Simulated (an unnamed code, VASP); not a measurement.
## Cross-check of FeS2 (Marcasite) between VASP and the unnamed code

One calculation is typed for both programs; each brings its own data sets. How far apart do they land? The cell is taken from a series of runs on this material, whose earlier steps may have relaxed, scaled, displaced or heated it; both programs get it as it stands.

Calculated with the unnamed code; plane waves, with VASP 6.6.1 beside it; PBE0.

## Step 1: The structure

The structure is orthorhombic, space group Pnnm (No. 58). Conventional cell: a = 4.440 Å, b = 5.390 Å, c = 3.370 Å, α = 90.00°, β = 90.00°, γ = 90.00°. Nearest to Fe lie 6 S at 2.21 to 2.24 Å. Nearest to S lie 3 Fe at 2.21 to 2.24 Å and 1 S at 2.25 Å. Farther neighbours and most contacts between anions are not listed.

Structure file:

```
Fe S
1.0
     4.44000    0.00000    0.00000
     0.00000    5.39000    0.00000
     0.00000    0.00000    3.37000
Fe S
2 4
Direct
  0.00000 0.00000 0.00000
  0.50000 0.50000 0.50000
  0.20300 0.37500 0.00000
  0.29700 0.87500 0.50000
  0.79700 0.62500 0.00000
  0.70300 0.12500 0.50000
```

## Step 2: VASP: single point, PBE0

With cell and atoms fixed, the geometry can't cause a difference; cores, projectors, grids and the points listed under the comparison can.

Lines of VASP's logs that name or quote its potential files are left out.

The run reads the wave functions of an earlier VASP run, which isn't shown here.

File INCAR:

```
SYSTEM = FeS2
PREC = Accurate
ENCUT = 400
EDIFF = 1E-06
NELM = 100
ISMEAR = 0
SIGMA = 0.01
LREAL = .FALSE.
ALGO = Normal
LHFCALC = .TRUE.
AEXX = 0.25
GGA = PE
LASPH = .TRUE.
NBANDS = 26
PRECFOCK = Fast
LORBIT = 11
LWAVE = .FALSE.
LCHARG = .FALSE.
KPAR = 8
ISIF = 2
```

File POSCAR:

```
FeS2
1.0
    4.4400000000      0.0000000000      0.0000000000
    0.0000000000      5.3900000000      0.0000000000
    0.0000000000      0.0000000000      3.3700000000
Fe S
2 4
Direct
    0.0000000000      0.0000000000      0.0000000000
    0.5000000000      0.5000000000      0.5000000000
    0.2030000000      0.3750000000      0.0000000000
    0.2970000000      0.8750000000      0.5000000000
    0.7970000000      0.6250000000      0.0000000000
    0.7030000000      0.1250000000      0.5000000000
```

File KPOINTS:

```
Automatic mesh
0
Gamma
4 4 4
0 0 0
```

Potentials, in the order of the species: Fe and S (PBE family, release 64).

On the command line:

```console
$ mpirun -np 8 vasp_std
```

Numbers of over 12 decimals in the logs are rounded to 6 here.

Log:

```text
[banner, memory and clock lines left out]
running    8 mpi-ranks, on    1 nodes
 distrk:  each k-point on    1 cores,    8 groups
 distr:  one band on    1 cores,    1 groups

 POSCAR found type information on POSCAR FeS
 POSCAR found :  2 types and       6 ions
|                                                                             |
|           W    W    AA    RRRRR   N    N  II  N    N   GGGG   !!!           |
|           W    W   A  A   R    R  NN   N  II  NN   N  G    G  !!!           |
|           W    W  A    A  R    R  N N  N  II  N N  N  G       !!!           |
|           W WW W  AAAAAA  RRRRR   N  N N  II  N  N N  G  GGG   !            |
|           WW  WW  A    A  R   R   N   NN  II  N   NN  G    G                |
|           W    W  A    A  R    R  N    N  II  N    N   GGGG   !!!           |
|                                                                             |
|     For optimal performance we recommend to set                             |
|       NCORE = 2 up to number-of-cores-per-socket                            |
|     NCORE specifies how many cores store one orbital (NPAR=cpu/NCORE).      |
|     This setting can greatly improve the performance of VASP for DFT.       |
|     The default, NCORE=1 might be grossly inefficient on modern             |
|     multi-core architectures or massively parallel machines. Do your        |
|     Unfortunately you need to use the default for GW and RPA                |
|     calculations (for HF NCORE is supported but not extensively tested      |
|     yet).                                                                   |
|                                                                             |

 LDA part: xc-table for (Slater+PW92), standard interpolation
 found WAVECAR, reading the header
 POSCAR, INCAR and KPOINTS ok, starting setup
 FFT: planning ... GRIDC
 FFT: planning ... GRID_SOFT
 FFT: planning ... GRID
 reading WAVECAR
 the WAVECAR file was read successfully
 initial charge from wavefunction
 entering main loop
       N       E                     dE             d eps       ncg     rms          rms(c)
DAV:   1    -0.501505005334E+02   -0.50151E+02   -0.29827E+00  2024   0.239E+01    0.252E+00
DAV:   2    -0.504926164255E+02   -0.34212E+00   -0.60112E-01  2058   0.863E+00    0.270E+00
DAV:   3    -0.505569195654E+02   -0.64303E-01   -0.11888E-01  2114   0.382E+00    0.207E+00
DAV:   4    -0.505691261417E+02   -0.12207E-01   -0.21974E-02  2124   0.163E+00    0.147E+00
DAV:   5    -0.505712232632E+02   -0.20971E-02   -0.39502E-03  2096   0.718E-01    0.978E-01
DAV:   6    -0.505715883624E+02   -0.36510E-03   -0.10076E-03  2138   0.345E-01    0.618E-01
DAV:   7    -0.505716887484E+02   -0.10039E-03   -0.26054E-04  2040   0.158E-01    0.387E-01
DAV:   8    -0.505717315459E+02   -0.42798E-04   -0.64114E-05  2132   0.768E-02    0.239E-01
DAV:   9    -0.505717508683E+02   -0.19322E-04   -0.17879E-05  2008   0.369E-02    0.145E-01
DAV:  10    -0.505717588195E+02   -0.79511E-05   -0.46515E-06  1306   0.248E-02    0.890E-02
DAV:  11    -0.505717620356E+02   -0.32161E-05   -0.17228E-06   750   0.125E-02    0.530E-02
DAV:  12    -0.505717633054E+02   -0.12698E-05   -0.92754E-07   718   0.989E-03    0.326E-02
DAV:  13    -0.505717638418E+02   -0.53641E-06   -0.43953E-07   702   0.669E-03
   1 F= -.50571764E+02 E0= -.50571764E+02  d E =-.540757E-27
```

Parts of OUTCAR (step 2):

```text
ion  position               nearest neighbor table
   1  0.000  0.000  0.000-   3 2.21   5 2.21   4 2.24   6 2.24   4 2.24   6 2.24
   2  0.500  0.500  0.500-   4 2.21   6 2.21   5 2.24   3 2.24   3 2.24   5 2.24
   3  0.203  0.375  0.000-   1 2.21   2 2.24   2 2.24   5 2.25
   4  0.297  0.875  0.500-   2 2.21   1 2.24   1 2.24   6 2.25
   5  0.797  0.625  0.000-   1 2.21   2 2.24   2 2.24   3 2.25
   6  0.703  0.125  0.500-   2 2.21   1 2.24   1 2.24   4 2.25

  LATTYP: Found a simple orthorhombic cell.
 ALAT       =     3.3700000000
 B/A-ratio  =     1.3175074184
 C/A-ratio  =     1.5994065282

 Subroutine GETGRP returns: Found  8 space group operations
 (whereof  4 operations were pure point group operations)

The static configuration has the point symmetry C_2h.
 The point group associated with its full space group is D_2h.

 Found     27 irreducible k-points:

   k-points           NKPTS =     27   k-points in BZ     NKDIM =     64   number of bands    NBANDS=     26

   dimension x,y,z NGX =    30 NGY =   36 NGZ =   24
   dimension x,y,z NGXF=    60 NGYF=   72 NGZF=   48

   ENCUT  =  400.0 eV  29.40 Ry    5.42 a.u.   7.24  8.79  5.50*2*pi/ulx,y,z

   NELECT =      40.0000    total number of electrons

 k-points in reciprocal lattice and weights: Automatic mesh
   0.00000000  0.00000000  0.00000000       0.016
   0.25000000  0.00000000  0.00000000       0.031
   0.50000000  0.00000000  0.00000000       0.016
   0.00000000  0.25000000  0.00000000       0.031
   0.25000000  0.25000000  0.00000000       0.062
   0.50000000  0.25000000  0.00000000       0.031
   0.00000000  0.50000000  0.00000000       0.016
   0.25000000  0.50000000  0.00000000       0.031
   0.50000000  0.50000000  0.00000000       0.016
[...]
0.25000000  0.50000000  0.50000000       0.031
   0.50000000  0.50000000  0.50000000       0.016

  exchange ACFDT corr.  =         0.00000000  see jH, gK, PRB 81, 115126

 average (electrostatic) potential at core
       1 -34.9531       2 -34.9531       3 -80.7735       4 -80.7735       5 -80.7735
       6 -80.7735

 E-fermi :   6.6110

 k-point     1 :       0.0000    0.0000    0.0000
  band No.  band energies     occupation
    ...
     16       5.2685      2.00000
     17       5.3571      2.00000
     18       5.3615      2.00000
     19       5.4299      2.00000
     20       6.1449      2.00000
     21       9.7246      0.00000
     22      10.4948      0.00000
     23      11.4617      0.00000
     24      12.2616      0.00000
     25      12.7084      0.00000
    ...

 k-point     2 :       0.2500    0.0000    0.0000
  band No.  band energies     occupation
    ...
     16       4.9868      2.00000
     17       5.3954      2.00000
     18       5.6535      2.00000
     19       5.7690      2.00000
     20       6.4075      2.00000
     21      10.1213      0.00000
     22      10.6503      0.00000
     23      10.8898      0.00000
     24      11.4663      0.00000
     25      11.9284      0.00000
    ...

 k-point     3 :       0.5000    0.0000    0.0000
  band No.  band energies     occupation
    ...
     16       5.1498      2.00000
     17       5.4436      2.00000
     18       5.4436      2.00000
     19       6.5375      2.00000
     20       6.5375      2.00000
     21      10.3518      0.00000
     22      10.3518      0.00000
     23      11.0915      0.00000
     24      11.0915      0.00000
     25      12.0626      0.00000
    ...

  Total       -2.1046431     -0.0160228      1.5081501      0.0000000      0.0000000      0.0000000
  in kB      -41.8106963     -0.3183082     29.9608079      0.0000000      0.0000000      0.0000000
  external PRESSURE =      -4.0560655 kB  Pullay stress =       0.0000000 kB

  energy-cutoff  :      400.00
  volume of cell :       80.65
      direct lattice vectors                 reciprocal lattice vectors
     4.440000000  0.000000000  0.000000000     0.225225225  0.000000000  0.000000000
     0.000000000  5.390000000  0.000000000     0.000000000  0.185528757  0.000000000
     0.000000000  0.000000000  3.370000000     0.000000000  0.000000000  0.296735905

 POSITION                                       TOTAL-FORCE (eV/Angst)
 -----------------------------------------------------------------------------------
      0.00000      0.00000      0.00000         0.000000      0.000000      0.000000
      2.22000      2.69500      1.68500         0.000000      0.000000      0.000000
      0.90132      2.02125      0.00000        -0.920391      0.792771     -0.000000
      1.31868      4.71625      1.68500         0.920391      0.792771      0.000000
      3.53868      3.36875      0.00000         0.920391     -0.792771      0.000000
      3.12132      0.67375      1.68500        -0.920391     -0.792771      0.000000
 -----------------------------------------------------------------------------------
    total drift:                               -0.000001      0.000000     -0.000000

  FREE ENERGIE OF THE ION-ELECTRON SYSTEM (eV)
  ---------------------------------------------------
  free  energy   TOTEN  =       -50.5717638418 eV

  energy  without entropy=      -50.5717638418  energy(sigma->0) =      -50.57176384

 total charge
# of ion       s       p       d       tot
------------------------------------------
    1        0.448   0.693   6.541   7.682
    2        0.448   0.693   6.541   7.682
    3        1.334   2.340   0.000   3.674
    4        1.334   2.340   0.000   3.674
    5        1.334   2.340   0.000   3.674
    6        1.334   2.340   0.000   3.674
--------------------------------------------------
tot          6.232  10.745  13.082  30.060

[... 3 further parts left out ...]
```

This run has no spin polarisation, so a moment on Fe, if there is one, isn't seen.

(Part 1 of 2 ends here.)

[Lines on the potential files, build, host, timing and source positions are cut from VASP's logs without a mark.]

[Logs are printed without paths, hosts, clocks, repeated set-up lines and the standing remarks that a program may print on its own settings, such as how far it seeks lower states.]

[Hosts, paths, dates, database ids (printed as entryN), source tags and the programs' standing remarks are cut or masked in the printed files.]

[VASP runs that did not converge can be left out without a line of their own.]
